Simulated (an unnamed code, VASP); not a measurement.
**Fe2B in two plane-wave programs**

Aim: how closely do two programs agree when they are given the same cell, functional and k mesh? The cell is taken from a series of runs on this material, whose earlier steps may have relaxed, scaled, displaced or heated it; both programs get it as it stands.

Method: plane waves, with VASP 6.6.1 beside it; single point at LDA, in the unnamed code.

## 1. Starting point

Symmetry: I4/mcm, No. 140, tetragonal system. The conventional cell has a = 5.099 Å, b = 5.099 Å, c = 4.240 Å, α = 90.00°, β = 90.00°, γ = 90.00°. Nearest to Fe lie 4 B at 2.18 Å and 3 Fe at 2.41 to 2.43 Å. Nearest to B lie 2 B at 2.12 Å and 8 Fe at 2.18 Å. Farther neighbours are not listed.

As a file:

```cif
data_structure
_symmetry_space_group_name_H-M 'P 1'
_symmetry_Int_Tables_number 1
_cell_length_a 4.1826
_cell_length_b 4.1826
_cell_length_c 4.1826
_cell_angle_alpha 104.887
_cell_angle_beta 104.887
_cell_angle_gamma 119.090
_cell_volume 55.12
loop_
_atom_site_label
_atom_site_type_symbol
_atom_site_fract_x
_atom_site_fract_y
_atom_site_fract_z
_atom_site_occupancy
Fe1 Fe 0.66700 0.83300 0.50000 1
Fe2 Fe 0.83300 0.33300 0.16600 1
Fe3 Fe 0.33300 0.16700 0.50000 1
Fe4 Fe 0.16700 0.66700 0.83400 1
B5 B 0.25000 0.25000 0.00000 1
B6 B 0.75000 0.75000 0.00000 1
```

## 2. The unnamed code: single point, LDA

The unnamed code runs on its default PAW (the set named soft_2) files.

With cell and atoms fixed, the geometry can't cause a difference; cores, projectors, grids and the points listed under the comparison can.

File input.yaml:

```yaml
crystal:
  lattice:
    - [-2.5495, 2.5495, 2.12]
    - [2.5495, -2.5495, 2.12]
    - [2.5495, 2.5495, -2.12]
  atoms:
    - { symbol: Fe, position: [0.667, 0.833, 0.5], spin: 3.0 }
    - { symbol: Fe, position: [0.833, 0.333, 0.166], spin: 3.0 }
    - { symbol: Fe, position: [0.333, 0.167, 0.5], spin: 3.0 }
    - { symbol: Fe, position: [0.167, 0.667, 0.834], spin: 3.0 }
    - { symbol: B, position: [0.25, 0.25, 0.0] }
    - { symbol: B, position: [0.75, 0.75, 0.0] }
hamiltonian:
  xc: lda
  pseudopotentials: { kind: paw }
magnetization:
  spin_polarized: true
kpoints:
  mp_grid: { grid: [10, 10, 10] }
scf:
  occupations: { method: methfessel_paxton, width: 0.15 }
  n_extra_bands: 13
output:
  forces: true
  stress: true
  eigenvalues: true
  write_density: true
  write_potential: true
  elf: true
  volumetric_format: npy
```

Run with:

```sh
$ dft run input.yaml --threads 4 --pin off --max-ram 9216MiB --backend cpu --events-out ev --progress --plain --runs-dir out
```

Numbers of over 12 decimals in the logs are rounded to 6 here.

What it wrote:

```text
Warning: the band count 48 (scf.n_extra_bands) hosts the net moment |M| = 12.0000 μB (N_el = 70) but caps the reachable moment at 2·n_bands − N_el = 26.0000 μB, below the 50 bands that the automatic rule leaves for it — a moment growing past the seed, or the majority channel's smearing tail, pins there with fewer empty majority states than that count leaves; raise or omit scf.n_extra_bands unless the cap is intended
scf.n_extra_bands = 13 over 35 filled bands (N_el = 70.0): the run solves 48 bands
Engine: dft, aarch64-unknown-linux-gnu
Pseudopotentials: kind: paw
Pseudopotential: Fe, paw, valence charge 16, recommended cutoff 420 eV (normal), Fe.paw
Pseudopotential: B, paw, valence charge 3, recommended cutoff 420 eV (normal), B.paw
Functional definition: SPW92
  exchange = slater_x
  correlation = pw_c
Crystal: 6 atoms, lattice volume = 55.120 Å³
Basis set: ecut = 420 eV, 1039 PW (Γ)
Bands: 48, of which v1, the nominal top of the filled ones, is band 35 counted from 1 (34 counted from 0)
Symmetry: 16 space group operations
Space group: I4/mcm (ITA 140), of the structure as read, at distance tolerance 3.8e-5 Å
Magnetic group: BNS 140.541 (UNI 1201), of the structure as read, at distance tolerance 3.8e-5 Å
k-points: 102 of 1000
Non-local potential: Fe, projectors of the file, l = 0: 3, l = 1: 2, l = 2: 3, l = 3: 1
Non-local potential: B, projectors of the file, l = 0: 2, l = 1: 2, l = 2: 1
PAW form: soft (Blöchl's): semilocal exchange-correlation on the pseudo side does not see the compensation charge
PAW frozen core: Fe, regenerated for the run's functional, and the local potential with it (the file was generated under x = pbe(κ = 0.804, μ = 0.219515), c = pbe(β = 0.066725))
PAW frozen core: B, regenerated for the run's functional, and the local potential with it (the file was generated under x = pbe(κ = 0.804, μ = 0.219515), c = pbe(β = 0.066725))
PAW one-centre angular grid: Fe, 590 points (default); XC on 64 Gauss nodes
PAW one-centre angular grid: B, 110 points (default); XC on 64 Gauss nodes
Initial density: superposition of atomic densities (chi_scale 0.1, normalization cell)
Starting moments: Σ|m| = 12 μB on 4 of 6 sites
Initial wavefunctions: pseudopotential atomic-orbital guess
Functional: x = slater, c = lda
SCF iter   1: F=—  HF=-17984.770349 eV  |F-HF|=—  |Δ(HF+E_count)|=         —  Δρ=2.14e-1 (↑2.14e-1 ↓6.50e-2)  dr2=1.50e1  dr2_m=8.40e0  M=5.950 μB ∫|m|=6.344 μB  β_m=0.30  ethr=3.10e-3  ⟨swp⟩=5.3  Hψ=30721  notcnv=0
Mixer restart at iter 1: flushing history
preconditioner: auto → Kerker (q_TF=auto, 2.839 Å⁻¹)  [metal: Δε(μ)=0.009 eV  Ē_g=7.792 eV  σ=0.150 eV  W_gap=0.03  n_scr=16 (ndim 8)  ℏωp=30.8 eV  f_vac=0.000  D(μ)=6.45/eV (n_scr^D=78)]
spin=Collinear: Kerker preconditioning applied to the charge; magnetization (m = ρ↑ − ρ↓) channel mixes plain (no charge-response kernel on spin).
SCF iter   2: F=—  HF=-17978.768743 eV  |F-HF|=—  |Δ(HF+E_count)|=    6.00e0  Δρ=6.13e-2 (↑6.13e-2 ↓3.03e-2)  dr2=1.45e0  dr2_m=8.61e-1  M=7.559 μB ∫|m|=8.059 μB  β_m=0.36  ethr=3.10e-3  ⟨swp⟩=3.6  Hψ=20859  notcnv=0  defer=693
SCF iter   3: F=—  HF=-17979.558371 eV  |F-HF|=—  |Δ(HF+E_count)|=   7.90e-1  Δρ=2.41e-2 (↑2.10e-2 ↓2.41e-2)  dr2=5.81e-2  dr2_m=2.32e-1  M=7.558 μB ∫|m|=8.128 μB  β_m=0.58  ethr=2.07e-3  ⟨swp⟩=2.0  Hψ=12883  notcnv=0  defer=707
SCF iter   4: F=—  HF=-17981.165707 eV  |F-HF|=—  |Δ(HF+E_count)|=         —  Δρ=1.84e-2 (↑1.20e-2 ↓1.84e-2)  dr2=7.76e-2  dr2_m=1.09e-1  M=7.107 μB ∫|m|=7.748 μB  β_m=0.58  ethr=8.30e-5  ⟨swp⟩=2.7  Hψ=19283  notcnv=0  defer=717
Mixer restart at iter 4: flushing history
SCF iter   5: F=—  HF=-17981.356579 eV  |F-HF|=—  |Δ(HF+E_count)|=   1.91e-1  Δρ=1.33e-2 (↑5.85e-3 ↓1.33e-2)  dr2=7.50e-2  dr2_m=3.92e-2  M=7.010 μB ∫|m|=7.662 μB  β_m=0.78  ethr=8.30e-5  ⟨swp⟩=1.3  Hψ=10996  notcnv=0  defer=715
SCF iter   6: F=—  HF=-17981.409017 eV  |F-HF|=—  |Δ(HF+E_count)|=   5.24e-2  Δρ=1.23e-2 (↑1.23e-2 ↓2.99e-3)  dr2=6.19e-2  dr2_m=1.32e-2  M=6.715 μB ∫|m|=7.357 μB  β_m=0.59  ethr=8.30e-5  ⟨swp⟩=2.1  Hψ=18205  notcnv=0  defer=737
SCF iter   7: F=—  HF=-17981.390082 eV  |F-HF|=—  |Δ(HF+E_count)|=   1.89e-2  Δρ=2.52e-3 (↑2.52e-3 ↓1.89e-3)  dr2=4.61e-3  dr2_m=2.01e-4  M=6.765 μB ∫|m|=7.413 μB  β_m=0.79  ethr=8.30e-5  ⟨swp⟩=2.3  Hψ=16619  notcnv=0  defer=714
SCF iter   8: F=—  HF=-17981.409555 eV  |F-HF|=—  |Δ(HF+E_count)|=   1.95e-2  Δρ=1.42e-3 (↑1.42e-3 ↓6.04e-4)  dr2=1.51e-3  dr2_m=9.32e-5  M=6.822 μB ∫|m|=7.465 μB  β_m=0.89  ethr=6.58e-6  ⟨swp⟩=2.4  Hψ=16165  notcnv=0  defer=713
SCF iter   9: F=—  HF=-17981.409422 eV  |F-HF|=—  |Δ(HF+E_count)|=   1.33e-4  Δρ=1.06e-4 (↑9.60e-5 ↓1.06e-4)  dr2=5.58e-6  dr2_m=4.20e-6  M=6.832 μB ∫|m|=7.477 μB  β_m=0.94  ethr=2.16e-6  ⟨swp⟩=2.1  Hψ=12737  notcnv=0  defer=712
SCF iter  10: F=—  HF=-17981.409420 eV  |F-HF|=—  |Δ(HF+E_count)|=   2.03e-6  Δρ=5.73e-5 (↑5.22e-5 ↓5.73e-5)  dr2=6.24e-6  dr2_m=3.53e-8  M=6.831 μB ∫|m|=7.476 μB  β_m=0.97  ethr=7.98e-9  ⟨swp⟩=2.0  Hψ=15718  notcnv=0  defer=713
SCF iter  11: F=—  HF=-17981.380306 eV  |F-HF|=—  |Δ(HF+E_count)|=         —  Δρ=8.95e-4 (↑8.95e-4 ↓6.98e-4)  dr2=6.25e-5  dr2_m=2.87e-4  M=6.856 μB ∫|m|=7.503 μB  β_m=0.97  ethr=7.98e-9  ⟨swp⟩=2.0  Hψ=13410  notcnv=0  defer=712
Mixer restart at iter 11: flushing history
iteration 11: the input's own smearing fills from here on; a Gaussian of 0.15 eV has filled iterations ahead of it
SCF iter  12: F=—  HF=-17981.380352 eV  |F-HF|=—  |Δ(HF+E_count)|=   4.63e-5  S|Δr|=    0.00e0  Δρ=5.23e-4 (↑2.71e-4 ↓5.23e-4)  dr2=2.74e-5  dr2_m=7.70e-5  M=6.867 μB ∫|m|=7.516 μB  β_m=0.99  ethr=7.98e-9  ⟨swp⟩=2.5  Hψ=17107  notcnv=0  defer=712
SCF iter  13: F=—  HF=-17981.380417 eV  |F-HF|=—  |Δ(HF+E_count)|=   6.50e-5  S|Δr|=    0.00e0  Δρ=6.66e-4 (↑6.66e-4 ↓1.30e-4)  dr2=2.08e-4  dr2_m=4.43e-5  M=6.877 μB ∫|m|=7.528 μB  β_m=0.90  ethr=7.98e-9  ⟨swp⟩=3.0  Hψ=19165  notcnv=0  defer=712
SCF iter  14: F=—  HF=-17981.380385 eV  |F-HF|=—  |Δ(HF+E_count)|=   3.25e-5  S|Δr|=    0.00e0  Δρ=1.89e-4 (↑8.34e-5 ↓1.89e-4)  dr2=2.63e-5  dr2_m=1.66e-6  M=6.883 μB ∫|m|=7.535 μB  β_m=0.79  ethr=7.98e-9  ⟨swp⟩=3.0  Hψ=19121  notcnv=0  defer=712
SCF iter  15: F=—  HF=-17981.380379 eV  |F-HF|=—  |Δ(HF+E_count)|=   5.72e-6  S|Δr|=    0.00e0  Δρ=2.58e-5 (↑1.23e-5 ↓2.58e-5)  dr2=3.86e-7  dr2_m=1.07e-7  M=6.885 μB ∫|m|=7.538 μB  β_m=0.89  ethr=7.98e-9  ⟨swp⟩=2.0  Hψ=15474  notcnv=0  defer=712
SCF iter  16: F=-17981.380379 eV  HF=-17981.380379 eV  |F-HF|=2.22e-8  |Δ(HF+E_count)|=   2.78e-8  S|Δr|=    0.00e0  Δρ=7.23e-6 (↑7.23e-6 ↓3.97e-6)  dr2=2.50e-8  dr2_m=6.32e-9  M=6.886 μB ∫|m|=7.538 μB  ethr=1.43e-10  ⟨swp⟩=11.5  Hψ=66173  notcnv=0
SCF 1 converged in 16 iterations: F = -17981.380379 eV  dr2 = 2.50e-8
  greatest PAW one-centre occupation: 1.002 electrons in one spin orbital (limit 2), on the Fe atom at site 2 (counted from 0), in its partial waves of l = 1
this state was not tested for a lower state beside it, because cold or Methfessel-Paxton smearing, or corrected tetrahedra, fill the levels in a way that the test cannot read (fill_not_monotonic; see scf.lower_state_search)
SCF converged after 16 iterations
Magnetization: 6.8857 μB (38.4429 up, 31.5571 down)
Absolute magnetization: 7.5385 μB (∫|ρ↑−ρ↓|, with the PAW one-centre terms)
Spin contamination: 0.0995 ħ² per cell (⟨S²⟩ above its minimum at these occupations)
Per-site moments (μB) at R_I (Å): [(1.742986, 0.897299), (1.742986, 0.897299), (1.742986, 0.897299), (1.742986, 0.897299), (-0.098041, 0.874500), (-0.098041, 0.874500)]
Free energy (F): -17981.380379 eV
Harris-Foulkes:  -17981.380379 eV  (|F-HF|=2.22e-8)
Internal energy: -17981.381116 eV  (E = F + TS)
E sigma→0 (E₀):  -17981.380563 eV
Entropy (-TS):   0.000737 eV (0.123 meV/atom)
Fermi energy:    17.930556 eV
--- Per-component energies (eV) ---
  E_band       = -823.970728
  E_kinetic    = 1505.644672
  E_local      = -8807.926296  (includes V_loc(G=0)·N_el)
  E_nonlocal   = 903.438815
  E_hartree    = 3725.667898
  E_xc         = -536.211816
  E_vxc        = -687.432288  (∫ρ·V_xc dr)
  E_paw        = -5360.691636  (= ΣΔE_a)
  E_vpaw       = -1189.016913  (= ΣTr[D̂ρ^β])
  E_aug_tail   = 0.003687  (compensation charges beyond the density's cutoff)
  E_ewald      = -9413.004252
  E_core_change = 1.697811  (= ΣΔE_core)
  E_smearing   = 0.000737  (= −TS)
  E_closure    = 0.000000  (closes the sum)
  Σ components = -17981.380379   (vs F -17981.380379, Δ=0.00e0)
--- Forces (eV/Å), atoms counted from 1 ---
  atom   1  Fe     0.00627896    -0.00627896     0.00000000
  atom   2  Fe     0.00627896     0.00627896     0.00000000
  atom   3  Fe    -0.00627896     0.00627896     0.00000000
  atom   4  Fe    -0.00627896    -0.00627896     0.00000000
  atom   5  B      0.00000000    -0.00000000     0.00000000
  atom   6  B      0.00000000     0.00000000     0.00000000
  max |Σ_I F_I| component: 4.16e-17 eV/Å
--- Stress (GPa, compression-positive) ---
      -24.756871       0.000000       0.000000
        0.000000     -24.756871       0.000000
        0.000000      -0.000000     -21.939812
  P = ⅓ Tr σ = -23.8179 GPa (-238.179 kbar)
--- Band table (eV; the first three rows and the last of 204) ---
  k-point 0 ↑: bands = [... 31 lower, 16.2750, 16.2750, 16.5304, 17.0778, 17.0778, 17.5166, 18.4978, 19.5175, ... 9 higher]
  k-point 1 ↑: bands = [... 31 lower, 16.1461, 16.2328, 16.6436, 17.0714, 17.1358, 17.5227, 18.4340, 19.1118, ... 9 higher]
  k-point 2 ↑: bands = [... 31 lower, 16.0850, 16.1164, 16.7916, 17.0513, 17.2562, 17.5370, 18.3524, 18.4224, ... 9 higher]
  k-point 101 ↓: bands = [... 31 lower, 17.7275, 18.0249, 18.0249, 18.6029, 19.1440, 19.1440, 19.2469, 19.5301, ... 9 higher]
```

Wall time 20 s (4 threads of Arm Neoverse V1, shared host); peak memory 0.75 GiB.

The column dr2 measures how far the density is from self-consistency, as an energy; F and HF (Harris–Foulkes) agree once it is small.

The run ends at a pressure of -23.82 GPa, with forces up to 0.0089 eV/Å.

[end of part 1 of 2]

[Lines on the potential files, build, host, timing and source positions are cut from VASP's logs without a mark.]

[Logs are printed without paths, hosts, clocks, repeated set-up lines and the standing remarks that a program may print on its own settings, such as how far it seeks lower states.]

[Hosts, paths, dates, database ids (printed as entryN), source tags and the programs' standing remarks are cut or masked in the printed files.]
